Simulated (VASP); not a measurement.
Wanted: the native input for a VASP 6.6.1 run.

* Task: single point
* Functional: r2SCAN
* Potentials or basis: VASP PAW PBE potentials, release 64 (Ir, Sr_sv)
* Cutoff: 520 eV
* k mesh: 8 × 8 × 8
* Occupations: gaussian, width 0.05 eV
* Spin: no spin polarisation
* Dipole correction: no
* Further INCAR settings: ALGO = Normal; EDIFF = 1e-07; NBANDS = 22

Crystal: Sr2Ir.

```
CELL_PARAMETERS angstrom
0.00000 3.61223 3.61223
3.61223 0.00000 3.61223
3.61223 3.61223 0.00000
ATOMIC_POSITIONS crystal
Ir 0.00000 0.00000 0.00000
Sr 0.75000 0.75000 0.75000
Sr 0.25000 0.25000 0.25000
```

The cell comes from a database or a generator and needn't be the stable form of this composition.

The input as run:

POSCAR

```
Sr2Ir
1.0
    0.0000000000      3.6122282216      3.6122282216
    3.6122282216      0.0000000000      3.6122282216
    3.6122282216      3.6122282216      0.0000000000
Ir Sr
1 2
Direct
    0.0000000000      0.0000000000      0.0000000000
    0.7500000000      0.7500000000      0.7500000000
    0.2500000000      0.2500000000      0.2500000000
```

INCAR.step1

```
PREC     = Accurate       # precision mode
ENCUT    = 520            # plane-wave cutoff, eV
ISMEAR   = 0              # smearing method
SIGMA    = 0.05           # smearing width, eV
LREAL    = False          # projectors in reciprocal space
LASPH    = True           # aspherical terms in the spheres
NELM     = 100            # most SCF steps
NBANDS   = 22             # bands
GGA      = PE             # functional
ALGO     = Normal         # electronic algorithm
EDIFF    = 1E-4           # SCF threshold, eV
LWAVE    = True           # write WAVECAR
LCHARG   = False          # write CHGCAR
```

INCAR.step2

```
PREC     = Accurate       # precision mode
ENCUT    = 520            # plane-wave cutoff, eV
EDIFF    = 1E-7           # SCF threshold, eV
ISMEAR   = 0              # smearing method
SIGMA    = 0.05           # smearing width, eV
LREAL    = False          # projectors in reciprocal space
LASPH    = True           # aspherical terms in the spheres
NELM     = 100            # most SCF steps
ALGO     = Normal         # electronic algorithm
ISIF     = 2              # what is computed and relaxed
LWAVE    = False          # write WAVECAR
LCHARG   = False          # write CHGCAR
METAGGA  = R2SCAN         # meta-GGA
LMIXTAU  = True         
NBANDS   = 22             # bands
ISTART   = 1
```

KPOINTS

```
Automatic mesh
0
Gamma
  8 8 8
```

Potentials or basis: VASP PAW PBE potentials, release 64 (Ir, Sr_sv).

The run is started by

```console
$ cat potpaw_PBE.64/Ir/POTCAR potpaw_PBE.64/Sr_sv/POTCAR > POTCAR
$ cp INCAR.step1 INCAR
$ mpirun -np 1 vasp_std > vasp.out
$ cp INCAR.step2 INCAR
$ mpirun -np 1 vasp_std > vasp.out
```

Results of the run:

- Pressure: 0.0 GPa
- Band gap on the k mesh: none (metal or under the smearing width)

Caveat: the PAW data sets were made with another functional, which shifts forces and pressure a little.

Wall time 3.5 min on 1 thread of Intel(R) Xeon(R) Platinum 8375C CPU @ 2.90GHz (Ice Lake), with other jobs on the host, peak memory 0.29 GiB.
